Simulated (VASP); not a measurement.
# BaIrO3 (Pm-3m) in VASP: notebook, part 2 of 2

VASP 6.6.1. Earlier steps stand in the parts before.

### Step 3. Single point, PBEsol (13.20 Å³/atom)

This run uses another cell than the first one, of 13.20 Å³/atom.

INCAR

```
SYSTEM = BaIrO3
  ALGO = Normal
  EDIFF = 1E-6
  ENCUT = 600
  GGA = PS
  GGA_COMPAT = .FALSE.
  ISIF = 2
  ISMEAR = 0
  LASPH = .TRUE.
  LCHARG = .FALSE.
  LREAL = .FALSE.
  LWAVE = .FALSE.
  NBANDS = 30
  NELM = 120
  PREC = Accurate
  SIGMA = 0.1
```

KPOINTS

```
k-points
0
G
  10 10 10
  0 0 0
```

POSCAR

```
BaIrO3
1.0
    4.0408969055      0.0000000000      0.0000000000
    0.0000000000      4.0408969055      0.0000000000
    0.0000000000      0.0000000000      4.0408969055
Ba Ir O
1 1 3
Direct
    0.5000000000      0.5000000000      0.5000000000
    0.0000000000      0.0000000000      0.0000000000
    0.5000000000      0.0000000000      0.0000000000
    0.0000000000      0.5000000000      0.0000000000
    0.0000000000      0.0000000000      0.5000000000
```

Potentials or basis: VASP PAW PBE potentials, release 64 (Ba_sv, Ir_sv_GW, O).

Command:

```
$ cat potpaw_PBE.64/Ba_sv/POTCAR potpaw_PBE.64/Ir_sv_GW/POTCAR potpaw_PBE.64/O/POTCAR > POTCAR
$ mpirun -np 1 vasp_std > vasp.out
```

OUTCAR:

```text
SYSTEM = BaIrO3
   EDIFF = 1E-6
   ENCUT = 600
   GGA = PS
   ISIF = 2
   ISMEAR = 0
   LASPH = .TRUE.
   LREAL = .FALSE.
   NELM = 120
   PREC = Accurate

 ion  position               nearest neighbor table
   1  0.500  0.500  0.500-   3 2.86   4 2.86   5 2.86   3 2.86   4 2.86   3 2.86   5 2.86   3 2.86
                             4 2.86   5 2.86   4 2.86   5 2.86   2 3.50   2 3.50   2 3.50   2 3.50
   2  0.000  0.000  0.000-   3 2.02   4 2.02   5 2.02   5 2.02   4 2.02   3 2.02   1 3.50   1 3.50
                             1 3.50   1 3.50   1 3.50   1 3.50   1 3.50   1 3.50
   3  0.500  0.000  0.000-   2 2.02   2 2.02   1 2.86   1 2.86   1 2.86   1 2.86
   4  0.000  0.500  0.000-   2 2.02   2 2.02   1 2.86   1 2.86   1 2.86   1 2.86
   5  0.000  0.000  0.500-   2 2.02   2 2.02   1 2.86   1 2.86   1 2.86   1 2.86

  LATTYP: Found a simple cubic cell.
 ALAT       =     4.0408969055

  Lattice vectors:

 A1 = (   4.0408969055,   0.0000000000,   0.0000000000)
 A2 = (   0.0000000000,   4.0408969055,   0.0000000000)
 A3 = (   0.0000000000,   0.0000000000,   4.0408969055)

Analysis of symmetry for initial positions (statically):
=====================================================================
 Subroutine PRICEL returns:
 Original cell was already a primitive cell.

 Routine SETGRP: Setting up the symmetry group for a
 simple cubic supercell.

 Subroutine GETGRP returns: Found 48 space group operations
 (whereof 48 operations were pure point group operations)
 out of a pool of 48 trial point group operations.

The static configuration has the point symmetry O_h .

Analysis of symmetry for dynamics (positions and initial velocities):
=====================================================================
 Subroutine PRICEL returns:
 Original cell was already a primitive cell.

 Routine SETGRP: Setting up the symmetry group for a
 simple cubic supercell.

 Subroutine GETGRP returns: Found 48 space group operations
 (whereof 48 operations were pure point group operations)
 out of a pool of 48 trial point group operations.

The dynamic configuration has the point symmetry O_h .

 Subroutine INISYM returns: Found 48 space group operations
 (whereof 48 operations are pure point group operations),
 and found     1 'primitive' translations

----------------------------------------------------------------------------------------

                                     Primitive cell

  volume of cell :      65.9832

  direct lattice vectors                    reciprocal lattice vectors
     4.040896906  0.000000000  0.000000000     0.247469813  0.000000000  0.000000000
     0.000000000  4.040896906  0.000000000     0.000000000  0.247469813  0.000000000
     0.000000000  0.000000000  4.040896906     0.000000000  0.000000000  0.247469813

  length of vectors
     4.040896906  4.040896906  4.040896906     0.247469813  0.247469813  0.247469813

  position of ions in fractional coordinates (direct lattice)
     0.500000000  0.500000000  0.500000000
     0.000000000  0.000000000  0.000000000
     0.500000000  0.000000000  0.000000000
     0.000000000  0.500000000  0.000000000
     0.000000000  0.000000000  0.500000000

  ion indices of the primitive-cell ions
   primitive index   ion index
[... 29 lines left out ...]

 Found     56 irreducible k-points:

 Following reciprocal coordinates:
            Coordinates               Weight
  0.000000  0.000000  0.000000      1.000000
  0.100000  0.000000  0.000000      6.000000
  0.200000  0.000000  0.000000      6.000000
  0.300000  0.000000  0.000000      6.000000
  0.400000  0.000000  0.000000      6.000000
  0.500000  0.000000  0.000000      3.000000
[... 16 lines left out ...]
  0.200000  0.100000  0.100000     24.000000
  0.300000  0.100000  0.100000     24.000000
 [... further k-points ...]
   k-points           NKPTS =     56   k-points in BZ     NKDIM =     56   number of bands    NBANDS=     30
   number of dos      NEDOS =    301   number of ions     NIONS =      5
   total plane-waves  NPLWV =  32768
   dimension x,y,z NGX =    32 NGY =   32 NGZ =   32
   dimension x,y,z NGXF=    64 NGYF=   64 NGZF=   64
   ions per type =               1   1   3
   NGX,Y,Z   is equivalent  to a cutoff of  13.17, 13.17, 13.17 a.u.
   NGXF,Y,Z  is equivalent  to a cutoff of  26.33, 26.33, 26.33 a.u.
 SYSTEM =  BaIrO3
   PREC   = accura    normal or accurate (medium, high low for compatibility)
   ISTART =      0    job   : 0-new  1-cont  2-samecut
   ICHARG =      2    charge: 1-file 2-atom 10-const
   ISPIN  =      1    spin polarized calculation?
   LNONCOLLINEAR =      F non collinear calculations
   LSORBIT =      F    spin-orbit coupling
   LASPH  =      T    aspherical Exc in radial PAW
   ENCUT  =  600.0 eV  44.10 Ry    6.64 a.u.   8.07  8.07  8.07*2*pi/ulx,y,z
   NELM   =    120;   NELMIN=  2; NELMDL= -5     # of ELM steps
   EDIFF  = 0.1E-05   stopping-criterion for ELM
   LREAL  =      F    real-space projection
   EDIFFG = 0.1E-04   stopping-criterion for IOM
   NSW    =      0    number of steps for IOM
   IBRION =     -1    ionic relax: 0-MD 1-quasi-New 2-CG
   NFREE  =      0    steps in history (QN), initial steepest desc. (CG)
   ISIF   =      2    stress and relaxation
   ISYM   =      2    0-nonsym 1-usesym 2-fastsym
   POTIM  = 0.5000    time-step for ionic-motion
   TEBEG  =    0.0;   TEEND  =   0.0 temperature during run
   PSTRESS=    0.0 pullay stress
   NELECT =      45.0000    total number of electrons
   NUPDOWN=      -1.0000    fix difference up-down
   EMIN   =  10.00;   EMAX   =-10.00  energy-range for DOS
   EFERMI =   0.00;   METHOD = LEGACY
   ISMEAR =     0;   SIGMA  =   0.10  broadening in eV -4-tet -1-fermi 0-gaus
   EFERMI_NEDOS =   21; number of points for ismear=-14 and -15
   IALGO  =     38    algorithm
   IMIX   =      4    mixing-type and parameters
     AMIX     =   0.40;   BMIX     =  1.00
     AMIX_MAG =   1.60;   BMIX_MAG =  1.00
  volume/ion in A,a.u.               =      13.20        89.06
  Fermi-wavevector in a.u.,A,eV,Ry     =   1.441013  2.723120 28.252749  2.076518
  Thomas-Fermi vector in A             =   2.559693
   LORBIT       =      0    0 simple, 1 ext, 2 COOP (PROOUT), +10 PAW based schemes
   GGA     = PS    functional components
   LHFCALC =     F    Hartree Fock is set to
   AEXX    =    0.0000 exact exchange contribution
   IVDW    =     0    specifies the selected vdW correction
   LEPSILON=     F    determine dielectric tensor
   LRPA    =     F    only Hartree local field effects (RPA)
 non-spin polarized calculation
 Gauss-broadening in eV      SIGMA  =   0.10
  energy-cutoff  :      600.00
  volume of cell :       65.98
 maximum number of plane-waves:      2272
   NGX = 17   NGY = 17   NGZ = 17

 number of electron      45.0000018 magnetization

 Free energy of the ion-electron system (eV)
  ---------------------------------------------------
  ext. energy  EPLUGINS =         0.00000000
  ---------------------------------------------------
  free energy    TOTEN  =       -35.94788822 eV

  energy without entropy =      -35.92492876  energy(sigma->0) =      -35.93640849

 E-fermi :   5.5715     XC(G=0): -11.8212

 val. band max:        5.5630419506   @ k =   0.4000   0.3000   0.2000
 cond. band min:       5.5960342957   @ k =   0.5000   0.2000   0.2000
 fundamental gap:      0.0329923451
 Fermi energy:         5.5714654778

 k-point     1 :       0.0000    0.0000    0.0000
  band No.  band energies     occupation
      1     -88.0691      2.00000
      2     -44.8243      2.00000
      3     -44.8243      2.00000
      4     -44.8243      2.00000
      5     -20.8653      2.00000
      6     -13.6524      2.00000
[... 781 lines left out ...]
     29      12.3942      0.00000
     30      12.9048      0.00000

 [... further k-points ...]

------------------------ aborting loop because EDIFF is reached ----------------------------------------

  FORCE on cell =-STRESS in cart. coord.  units (eV):
  Direction    XX          YY          ZZ          XY          YZ          ZX
  --------------------------------------------------------------------------------------
  -------------------------------------------------------------------------------------
  Total       -1.5014922     -1.5014922     -1.5014922      0.0000000      0.0000000     -0.0000000
  in kB      -36.4586299    -36.4586299    -36.4586299      0.0000000      0.0000000     -0.0000000
  external PRESSURE =     -36.4586299 kB  Pullay stress =       0.0000000 kB

 VOLUME and BASIS-vectors are now :
 -----------------------------------------------------------------------------
  energy-cutoff  :      600.00
  volume of cell :       65.98
      direct lattice vectors                 reciprocal lattice vectors
     4.040896906  0.000000000  0.000000000     0.247469813  0.000000000  0.000000000
     0.000000000  4.040896906  0.000000000     0.000000000  0.247469813  0.000000000
     0.000000000  0.000000000  4.040896906     0.000000000  0.000000000  0.247469813

 POSITION                                       TOTAL-FORCE (eV/Angst)
 -----------------------------------------------------------------------------------
      2.02045      2.02045      2.02045         0.000000      0.000000      0.000000
      0.00000      0.00000      0.00000         0.000000      0.000000      0.000000
      2.02045      0.00000      0.00000         0.000000      0.000000      0.000000
      0.00000      2.02045      0.00000         0.000000      0.000000      0.000000
      0.00000      0.00000      2.02045         0.000000      0.000000      0.000000
 -----------------------------------------------------------------------------------
    total drift:                                0.000000      0.000000     -0.000000

  FREE ENERGIE OF THE ION-ELECTRON SYSTEM (eV)
  ---------------------------------------------------
  free  energy   TOTEN  =       -35.9478882222 eV

  energy  without entropy=      -35.9249287575  energy(sigma->0) =      -35.93640849
```

OSZICAR:

```text
N       E                     dE             d eps       ncg     rms          rms(c)
DAV:   1     0.364792917338E+03    0.36479E+03   -0.28366E+04  3360   0.165E+03
DAV:   2    -0.279027097358E+02   -0.39270E+03   -0.38056E+03  4158   0.404E+02
DAV:   3    -0.461210900228E+02   -0.18218E+02   -0.17859E+02  4238   0.859E+01
DAV:   4    -0.466724331142E+02   -0.55134E+00   -0.54908E+00  4700   0.109E+01
DAV:   5    -0.466802121043E+02   -0.77790E-02   -0.77703E-02  4264   0.118E+00    0.533E+01
DAV:   6    -0.369176650585E+02    0.97625E+01   -0.56213E+01  3452   0.422E+01    0.394E+01
DAV:   7    -0.360873117925E+02    0.83035E+00   -0.69014E+00  3510   0.182E+01    0.272E+01
DAV:   8    -0.360051159968E+02    0.82196E-01   -0.10101E+00  3980   0.716E+00    0.242E+00
DAV:   9    -0.359502073539E+02    0.54909E-01   -0.12166E-01  3804   0.267E+00    0.131E+00
DAV:  10    -0.359491356195E+02    0.10717E-02   -0.23527E-02  4286   0.811E-01    0.593E-01
DAV:  11    -0.359482514519E+02    0.88417E-03   -0.93531E-03  3570   0.695E-01    0.642E-01
DAV:  12    -0.359479052002E+02    0.34625E-03   -0.93384E-04  3574   0.219E-01    0.103E-01
DAV:  13    -0.359478868813E+02    0.18319E-04   -0.15876E-04  3694   0.773E-02    0.527E-02
DAV:  14    -0.359478880992E+02   -0.12179E-05   -0.49370E-06  3756   0.151E-02    0.531E-03
DAV:  15    -0.359478882222E+02   -0.12302E-06   -0.15648E-07  1914   0.328E-03
   1 F= -.35947888E+02 E0= -.35936408E+02  d E =-.229595E-01
```

stdout:

```text
POSCAR found type information on POSCAR BaIrO
 POSCAR found :  3 types and       5 ions
 scaLAPACK will be used
 -----------------------------------------------------------------------------
|                                                                             |
|                                                                             |
|     You enforced a specific xc type in the INCAR file but a different       |
|     I HOPE YOU KNOW WHAT YOU ARE DOING!                                     |
|                                                                             |
 -----------------------------------------------------------------------------

 LDA part: xc-table for (Slater+PW92), standard interpolation
 POSCAR, INCAR and KPOINTS ok, starting setup
 FFT: planning ... GRIDC
 FFT: planning ... GRID_SOFT
 FFT: planning ... GRID
 WAVECAR not read
 entering main loop
```

It took 36 s on 1 thread of Intel Xeon 6975P-C (Granite Rapids), shared host; peak memory 0.28 GiB.

What came out:

| Property | Result |
| --- | --- |
| Free energy | -35.9479 eV |
| Pressure | -3.6 GPa |
| Band gap on the k mesh | zero (an odd number of electrons rules out a gap without spin polarisation) |

Caveat: the cell stands under tension; the PAW data sets were made with another functional, which shifts forces and pressure a little; spin-orbit coupling is left out, which moves the levels of the heavy elements; an odd number of electrons without spin polarisation forces a metal; a magnetic or distorted state may lie lower.

The gap in the log of VASP goes by the Fermi energy; the results here count the filled bands.